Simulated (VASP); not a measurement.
# RbLuSe2 (R-3m) in VASP: further runs, part 2 of 2

VASP 6.6.1.

## Step 3: Electric field gradients, PBEsol (29.35 Å³/atom)

This run uses another cell than the first one, of 29.35 Å³/atom.

INCAR reads:

```
PREC = Accurate
ENCUT = 520
EDIFF = 1E-8
ISMEAR = -1
SIGMA = 0.03
LREAL = False
LASPH = True
NELM = 100
ALGO = Normal
ISIF = 2
LWAVE = False
LCHARG = False
GGA = PS
LEFG = True
NBANDS = 31
```

KPOINTS reads:

```
Automatic mesh
0
Gamma
  7 7 7
```

POSCAR reads:

```
RbLuSe2
1.0
    2.0715605393      1.1960160350      7.8974807901
   -2.0715605393      1.1960160350      7.8974807901
    0.0000000000     -2.3920320700      7.8974807901
Rb Lu Se
1 1 2
Direct
    0.0000000000      0.0000000000      0.0000000000
    0.5000000000      0.5000000000      0.5000000000
    0.2317900000      0.2317900000      0.2317900000
    0.7682100000      0.7682100000      0.7682100000
```

Potentials or basis: VASP PAW PBE potentials, release 64 (Rb_sv, Lu, Se).

On the command line:

```
cat potpaw_PBE.64/Rb_sv/POTCAR potpaw_PBE.64/Lu/POTCAR potpaw_PBE.64/Se/POTCAR > POTCAR
mpirun -np 1 vasp_std > vasp.out
```

OUTCAR:

```text
PREC = Accurate
   ENCUT = 520
   EDIFF = 1E-8
   ISMEAR = -1
   LREAL = False
   LASPH = True
   NELM = 100
   ISIF = 2
   GGA = PS

 ion  position               nearest neighbor table
   1  0.000  0.000  0.000-   4 3.39   3 3.39   4 3.39   4 3.39   3 3.39   3 3.39   2 4.62   2 4.62
                             2 4.62   2 4.62   2 4.62   2 4.62
   2  0.500  0.500  0.500-   3 2.85   4 2.85   3 2.85   3 2.85   4 2.85   4 2.85   1 4.62   1 4.62
                             1 4.62   1 4.62   1 4.62   1 4.62
   3  0.232  0.232  0.232-   2 2.85   2 2.85   2 2.85   1 3.39   1 3.39   1 3.39
   4  0.768  0.768  0.768-   2 2.85   2 2.85   2 2.85   1 3.39   1 3.39   1 3.39

  LATTYP: Found a trigonal (rhomboedric) cell.
 ALAT       =     8.2517889123
 COS(alpha) =     0.8739540095

  Lattice vectors:

 A1 = (   2.0715605393,   1.1960160350,   7.8974807901)
 A2 = (  -2.0715605393,   1.1960160350,   7.8974807901)
 A3 = (   0.0000000000,  -2.3920320700,   7.8974807901)

Analysis of symmetry for initial positions (statically):
=====================================================================
 Subroutine PRICEL returns:
 Original cell was already a primitive cell.

 Routine SETGRP: Setting up the symmetry group for a
 trigonal (rhombohedral) supercell.

 Subroutine GETGRP returns: Found 12 space group operations
 (whereof 12 operations were pure point group operations)
 out of a pool of 12 trial point group operations.

The static configuration has the point symmetry D_3d.

Analysis of symmetry for dynamics (positions and initial velocities):
=====================================================================
 Subroutine PRICEL returns:
 Original cell was already a primitive cell.

 Routine SETGRP: Setting up the symmetry group for a
 trigonal (rhombohedral) supercell.

 Subroutine GETGRP returns: Found 12 space group operations
 (whereof 12 operations were pure point group operations)
 out of a pool of 12 trial point group operations.

The dynamic configuration has the point symmetry D_3d.

 Subroutine INISYM returns: Found 12 space group operations
 (whereof 12 operations are pure point group operations),
 and found     1 'primitive' translations

----------------------------------------------------------------------------------------

                                     Primitive cell

  volume of cell :     117.4017

  direct lattice vectors                    reciprocal lattice vectors
     2.071560539  1.196016035  7.897480790     0.241363933  0.139351532  0.042207552
    -2.071560539  1.196016035  7.897480790    -0.241363933  0.139351532  0.042207552
     0.000000000 -2.392032070  7.897480790     0.000000000 -0.278703064  0.042207552

  length of vectors
     8.251788912  8.251788912  8.251788912     0.281880959  0.281880959  0.281880959

  position of ions in fractional coordinates (direct lattice)
     0.000000000  0.000000000  0.000000000
     0.500000000  0.500000000  0.500000000
     0.231790000  0.231790000  0.231790000
     0.768210000  0.768210000  0.768210000

  ion indices of the primitive-cell ions
   primitive index   ion index
[... 91 lines left out ...]
   ISMEAR =    -1;   SIGMA  =   0.03  broadening in eV -4-tet -1-fermi 0-gaus
   EFERMI_NEDOS =   21; number of points for ismear=-14 and -15
   IALGO  =     38    algorithm
   IMIX   =      4    mixing-type and parameters
     AMIX     =   0.40;   BMIX     =  1.00
     AMIX_MAG =   1.60;   BMIX_MAG =  1.00
  volume/ion in A,a.u.               =      29.35       198.07
  Fermi-wavevector in a.u.,A,eV,Ry     =   1.197942  2.263783 19.525260  1.435066
  Thomas-Fermi vector in A             =   2.333844
   LORBIT       =      0    0 simple, 1 ext, 2 COOP (PROOUT), +10 PAW based schemes
   GGA     = PS    functional components
   LHFCALC =     F    Hartree Fock is set to
   AEXX    =    0.0000 exact exchange contribution
   IVDW    =     0    specifies the selected vdW correction
   LEPSILON=     F    determine dielectric tensor
   LRPA    =     F    only Hartree local field effects (RPA)
 non-spin polarized calculation
  energy-cutoff  :      520.00
  volume of cell :      117.40
 maximum number of plane-waves:      3209
 NGX is ok and might be reduce to    64
   NGX = 31   NGY = 31   NGZ = 31

 number of electron      45.9999997 magnetization

 Free energy of the ion-electron system (eV)
  ---------------------------------------------------
  ext. energy  EPLUGINS =         0.00000000
  ---------------------------------------------------
  free energy    TOTEN  =       -20.39237688 eV

  energy without entropy =      -20.39237688  energy(sigma->0) =      -20.39237688

 E-fermi :   2.1426     XC(G=0):  -9.1984

 val. band max:        1.4566411963   @ k =   0.0000   0.0000   0.0000
 cond. band min:       3.3272322919   @ k =  -0.4286  -0.4286   0.1429
 fundamental gap:      1.8705910956
 Fermi energy:         2.1425872674

 k-point     1 :       0.0000    0.0000    0.0000
  band No.  band energies     occupation
      1     -54.1451      2.00000
      2     -24.8384      2.00000
      3     -24.8080      2.00000
      4     -24.7663      2.00000
      5     -24.7663      2.00000
      6     -10.6396      2.00000
[... 805 lines left out ...]
     30       7.0185      0.00000
     31       7.7148      0.00000

 [... further k-points ...]

------------------------ aborting loop because EDIFF is reached ----------------------------------------

  FORCE on cell =-STRESS in cart. coord.  units (eV):
  Direction    XX          YY          ZZ          XY          YZ          ZX
  --------------------------------------------------------------------------------------
  -------------------------------------------------------------------------------------
  Total       -1.0592344     -1.0592344     -0.9246191      0.0000000      0.0000000      0.0000000
  in kB      -14.4553365    -14.4553365    -12.6182460      0.0000000      0.0000000      0.0000000
  external PRESSURE =     -13.8429730 kB  Pullay stress =       0.0000000 kB

 VOLUME and BASIS-vectors are now :
 -----------------------------------------------------------------------------
  energy-cutoff  :      520.00
  volume of cell :      117.40
      direct lattice vectors                 reciprocal lattice vectors
     2.071560539  1.196016035  7.897480790     0.241363933  0.139351532  0.042207552
    -2.071560539  1.196016035  7.897480790    -0.241363933  0.139351532  0.042207552
     0.000000000 -2.392032070  7.897480790     0.000000000 -0.278703064  0.042207552

 POSITION                                       TOTAL-FORCE (eV/Angst)
 -----------------------------------------------------------------------------------
      0.00000      0.00000      0.00000         0.000000      0.000000     -0.000000
      0.00000      0.00000     11.84622         0.000000      0.000000     -0.000000
      0.00000      0.00000      5.49167         0.000000     -0.000000     -0.190344
      0.00000      0.00000     18.20077         0.000000      0.000000      0.190344
 -----------------------------------------------------------------------------------
    total drift:                               -0.000000      0.000000     -0.000000

  FREE ENERGIE OF THE ION-ELECTRON SYSTEM (eV)
  ---------------------------------------------------
  free  energy   TOTEN  =       -20.3923768808 eV

  energy  without entropy=      -20.3923768808  energy(sigma->0) =      -20.39237688

 Electric field gradients (V/A^2)
---------------------------------------------------------------------
 ion       V_xx      V_yy      V_zz      V_xy      V_xz      V_yz
---------------------------------------------------------------------
   1      21.910    21.910   -43.820     0.000     0.000     0.000
   2      -9.103    -9.103    18.205    -0.000     0.000    -0.000
   3       3.861     3.861    -7.722     0.000    -0.000    -0.000
   4       3.861     3.861    -7.722     0.000     0.000    -0.000
---------------------------------------------------------------------

 Electric field gradients after diagonalization (V/A^2)
 (convention: |V_zz| > |V_xx| > |V_yy|)
----------------------------------------------------------------------
 ion       V_xx      V_yy      V_zz     asymmetry (V_yy - V_xx)/ V_zz
----------------------------------------------------------------------
   1      21.910    21.910   -43.820       0.000
   2      -9.103    -9.103    18.205       0.000
   3       3.861     3.861    -7.722       0.000
   4       3.861     3.861    -7.722       0.000
----------------------------------------------------------------------

           NMR quadrupolar parameters

 Cq : quadrupolar parameter    Cq=e*Q*V_zz/h
 eta: asymmetry parameters     (V_yy - V_xx)/ V_zz
 Q  : nuclear electric quadrupole moment in mb (millibarn)
----------------------------------------------------------------------
 ion       Cq(MHz)       eta       Q (mb)
----------------------------------------------------------------------
   1      -0.106       0.000       1.000
   2       0.044       0.000       1.000
   3      -0.019       0.000       1.000
   4      -0.019       0.000       1.000
----------------------------------------------------------------------
```

stdout:

```text
POSCAR found type information on POSCAR RbLuSe
 POSCAR found :  3 types and       4 ions
 scaLAPACK will be used
 -----------------------------------------------------------------------------
|                                                                             |
|                                                                             |
|     You enforced a specific xc type in the INCAR file but a different       |
|     I HOPE YOU KNOW WHAT YOU ARE DOING!                                     |
|                                                                             |
 -----------------------------------------------------------------------------

 LDA part: xc-table for (Slater+PW92), standard interpolation
 POSCAR, INCAR and KPOINTS ok, starting setup
 FFT: planning ... GRIDC
 FFT: planning ... GRID_SOFT
 FFT: planning ... GRID
 WAVECAR not read
 entering main loop
ion   1

ion   2

ion   3

ion   4
```

It took 13 min on 1 thread of Intel Xeon Platinum 8259CL at 2.50GHz (Skylake/Cascade Lake), shared host; peak memory 0.68 GiB.

Results:

```
Free energy                             : -20.3924 eV
Pressure                                : -1.4 GPa
Largest force                           : 0.190 eV/Å
Band gap on the k mesh                  : 1.87 eV (least direct gap 2.50 eV)
Largest electric field gradient by atom : Rb -43.8; Lu +18.2; Se -7.7 V/Å²
```

Forces on the atoms (eV/Å):
```
Rb   0.000  0.000  0.000
Lu   0.000  0.000  0.000
Se   0.000  0.000 -0.190
Se   0.000  0.000  0.190
```

Levels at points of the mesh, in eV from the valence-band top:
```
           k point  band 19  band 20  band 21  band 22  band 23  band 24  band 25  band 26  band 27  band 28
(0.00, 0.00, 0.00)    -1.64    -1.64    -0.35     0.00     0.00     2.50     2.98     3.17     3.17     4.74
```

Electric field gradients, principal values (V/Å²):
```tsv
atom	least	middle	greatest (by size)
1 Rb	21.910	21.910	-43.820
2 Lu	-9.103	-9.103	18.205
3 Se	3.861	3.861	-7.722
4 Se	3.861	3.861	-7.722
```

Caveat: without QUAD_EFG the Cq values of the log hold for a quadrupole moment of 1 mb, not for the nuclei; the PAW data sets were made with another functional, which shifts forces and pressure a little; spin-orbit coupling is left out, which moves the levels of the heavy elements. A k mesh can miss the band edges.

## Step 4: Electric field gradients, PBEsol (30.22 Å³/atom)

This run uses another cell than the first one, of 30.22 Å³/atom.

INCAR is that of step 3.

KPOINTS is that of step 3.

POSCAR reads:

```
RbLuSe2
1.0
    2.0918712516      1.2077424302      7.9749120101
   -2.0918712516      1.2077424302      7.9749120101
    0.0000000000     -2.4154848604      7.9749120101
Rb Lu Se
1 1 2
Direct
    0.0000000000      0.0000000000      0.0000000000
    0.5000000000      0.5000000000      0.5000000000
    0.2317900000      0.2317900000      0.2317900000
    0.7682100000      0.7682100000      0.7682100000
```

Potentials or basis: VASP PAW PBE potentials, release 64 (Rb_sv, Lu, Se).

On the command line:

```
cat potpaw_PBE.64/Rb_sv/POTCAR potpaw_PBE.64/Lu/POTCAR potpaw_PBE.64/Se/POTCAR > POTCAR
mpirun -np 1 vasp_std > vasp.out
```

OUTCAR:

```text
PREC = Accurate
   ENCUT = 520
   EDIFF = 1E-8
   ISMEAR = -1
   LREAL = False
   LASPH = True
   NELM = 100
   ISIF = 2
   GGA = PS

 ion  position               nearest neighbor table
   1  0.000  0.000  0.000-   4 3.43   3 3.43   4 3.43   4 3.43   3 3.43   3 3.43   2 4.66   2 4.66
                             2 4.66   2 4.66   2 4.66   2 4.66
   2  0.500  0.500  0.500-   3 2.87   4 2.87   3 2.87   3 2.87   4 2.87   4 2.87   1 4.66   1 4.66
                             1 4.66   1 4.66   1 4.66   1 4.66
   3  0.232  0.232  0.232-   2 2.87   2 2.87   2 2.87   1 3.43   1 3.43   1 3.43
   4  0.768  0.768  0.768-   2 2.87   2 2.87   2 2.87   1 3.43   1 3.43   1 3.43

  LATTYP: Found a trigonal (rhomboedric) cell.
 ALAT       =     8.3326939629
 COS(alpha) =     0.8739540095

  Lattice vectors:

 A1 = (   2.0918712516,   1.2077424302,   7.9749120101)
 A2 = (  -2.0918712516,   1.2077424302,   7.9749120101)
 A3 = (   0.0000000000,  -2.4154848604,   7.9749120101)

Analysis of symmetry for initial positions (statically):
=====================================================================
 Subroutine PRICEL returns:
 Original cell was already a primitive cell.

 Routine SETGRP: Setting up the symmetry group for a
 trigonal (rhombohedral) supercell.

 Subroutine GETGRP returns: Found 12 space group operations
 (whereof 12 operations were pure point group operations)
 out of a pool of 12 trial point group operations.

The static configuration has the point symmetry D_3d.

Analysis of symmetry for dynamics (positions and initial velocities):
=====================================================================
 Subroutine PRICEL returns:
 Original cell was already a primitive cell.

[... 987 lines left out ...]
  Direction    XX          YY          ZZ          XY          YZ          ZX
  --------------------------------------------------------------------------------------
  -------------------------------------------------------------------------------------
  Total       -1.9816807     -1.9816807     -1.8827819     -0.0000000     -0.0000000      0.0000000
  in kB      -26.2638171    -26.2638171    -24.9530807     -0.0000000     -0.0000000      0.0000000
  external PRESSURE =     -25.8269050 kB  Pullay stress =       0.0000000 kB

 VOLUME and BASIS-vectors are now :
 -----------------------------------------------------------------------------
  energy-cutoff  :      520.00
  volume of cell :      120.89
      direct lattice vectors                 reciprocal lattice vectors
     2.091871252  1.207742430  7.974912010     0.239020446  0.137998519  0.041797744
    -2.091871252  1.207742430  7.974912010    -0.239020446  0.137998519  0.041797744
     0.000000000 -2.415484860  7.974912010     0.000000000 -0.275997038  0.041797744

 POSITION                                       TOTAL-FORCE (eV/Angst)
 -----------------------------------------------------------------------------------
      0.00000      0.00000      0.00000         0.000000      0.000000      0.000000
      0.00000      0.00000     11.96237         0.000000      0.000000      0.000000
      0.00000      0.00000      5.54551         0.000000      0.000000     -0.317965
      0.00000      0.00000     18.37922         0.000000     -0.000000      0.317965
 -----------------------------------------------------------------------------------
    total drift:                               -0.000000      0.000000     -0.000000

  FREE ENERGIE OF THE ION-ELECTRON SYSTEM (eV)
  ---------------------------------------------------
  free  energy   TOTEN  =       -20.3493447163 eV

  energy  without entropy=      -20.3493447163  energy(sigma->0) =      -20.34934472

 Electric field gradients (V/A^2)
---------------------------------------------------------------------
 ion       V_xx      V_yy      V_zz      V_xy      V_xz      V_yz
---------------------------------------------------------------------
   1      21.266    21.266   -42.532     0.000     0.000    -0.000
   2      -9.754    -9.754    19.509    -0.000    -0.000    -0.000
   3       4.060     4.060    -8.120    -0.000    -0.000    -0.000
   4       4.060     4.060    -8.120     0.000     0.000    -0.000
---------------------------------------------------------------------

 Electric field gradients after diagonalization (V/A^2)
 (convention: |V_zz| > |V_xx| > |V_yy|)
----------------------------------------------------------------------
 ion       V_xx      V_yy      V_zz     asymmetry (V_yy - V_xx)/ V_zz
----------------------------------------------------------------------
   1      21.266    21.266   -42.532       0.000
   2      -9.754    -9.754    19.509       0.000
   3       4.060     4.060    -8.120       0.000
   4       4.060     4.060    -8.120       0.000
----------------------------------------------------------------------

           NMR quadrupolar parameters

 Cq : quadrupolar parameter    Cq=e*Q*V_zz/h
 eta: asymmetry parameters     (V_yy - V_xx)/ V_zz
 Q  : nuclear electric quadrupole moment in mb (millibarn)
----------------------------------------------------------------------
 ion       Cq(MHz)       eta       Q (mb)
----------------------------------------------------------------------
   1      -0.103       0.000       1.000
   2       0.047       0.000       1.000
   3      -0.020       0.000       1.000
   4      -0.020       0.000       1.000
----------------------------------------------------------------------
```

OSZICAR:

```text
N       E                     dE             d eps       ncg     rms          rms(c)
DAV:   1     0.326934612525E+03    0.32693E+03   -0.19092E+04  3933   0.368E+03
DAV:   2     0.210718164795E+02   -0.30586E+03   -0.28803E+03  3407   0.619E+02
DAV:   3    -0.182029906246E+02   -0.39275E+02   -0.38672E+02  3610   0.118E+02
[... 11 lines left out ...]
DAV:  15    -0.203493447117E+02   -0.30128E-07   -0.78162E-07  3562   0.696E-03    0.105E-03
DAV:  16    -0.203493446618E+02    0.49940E-07   -0.14726E-07  3647   0.313E-03    0.570E-04
DAV:  17    -0.203493446966E+02   -0.34797E-07   -0.18214E-08  2663   0.679E-04    0.255E-04
DAV:  18    -0.203493447164E+02   -0.19789E-07   -0.26704E-09  1974   0.588E-04    0.106E-04
DAV:  19    -0.203493447163E+02    0.41837E-10   -0.11199E-09  1840   0.387E-04
   1 F= -.20349345E+02 E0= -.20349345E+02  d E =-.432650E-10
```

It took 12 min on 1 thread of Intel Xeon Platinum 8259CL at 2.50GHz (Skylake/Cascade Lake), shared host; peak memory 0.68 GiB.

What came out:

```yaml
Free_energy: -20.3493 eV
Pressure: -2.6 GPa
Largest_force: 0.318 eV/Å
Band_gap_on_the_k_mesh: 1.93 eV (least direct gap 2.42 eV)
Largest_electric_field_gradient_by_atom: Rb -42.5; Lu +19.5; Se -8.1 V/Å²
```

Forces on the atoms (eV/Å):
```
Rb   0.000  0.000  0.000
Lu   0.000  0.000  0.000
Se   0.000  0.000 -0.318
Se   0.000  0.000  0.318
```

Stress tensor (GPa, compression positive):
```
-2.63  0.00  0.00
 0.00 -2.63  0.00
 0.00  0.00 -2.50
```

Electric field gradients, principal values (V/Å²):
```
atom   least  middle  greatest (by size)
1 Rb  21.266  21.266             -42.532
2 Lu  -9.754  -9.754              19.509
3 Se   4.060   4.060              -8.120
4 Se   4.060   4.060              -8.120
```

Caveat: without QUAD_EFG the Cq values of the log hold for a quadrupole moment of 1 mb, not for the nuclei; the PAW data sets were made with another functional, which shifts forces and pressure a little; spin-orbit coupling is left out, which moves the levels of the heavy elements. A k mesh can miss the band edges.

## Step 5: Overview

| cell | gap on the mesh (eV) | pressure (GPa) | largest force (eV/Å) |
| --- | --- | --- | --- |
| a = 8.169 Å, angles 29.1°, 4 atoms | 1.80 | 0.0 | 0.05 |
| a = 8.252 Å, angles 29.1°, 4 atoms | 1.87 | -1.4 | 0.19 |
| a = 8.333 Å, angles 29.1°, 4 atoms | 1.93 | -2.6 | 0.32 |

Alike in all rows: task electric field gradients; level PBEsol; potentials or basis VASP PAW PBE potentials, release 64 (Rb_sv, Lu, Se); no spin polarisation; k mesh 7 × 7 × 7; cutoff (eV) 520; smearing fermi-dirac 0.03 eV.

Caveats: the PAW data sets were made with another functional, which shifts forces and pressure a little; spin-orbit coupling is left out, which moves the levels of the heavy elements.

Total energies depend on the potentials used, so only differences within one code and one set of settings carry meaning.
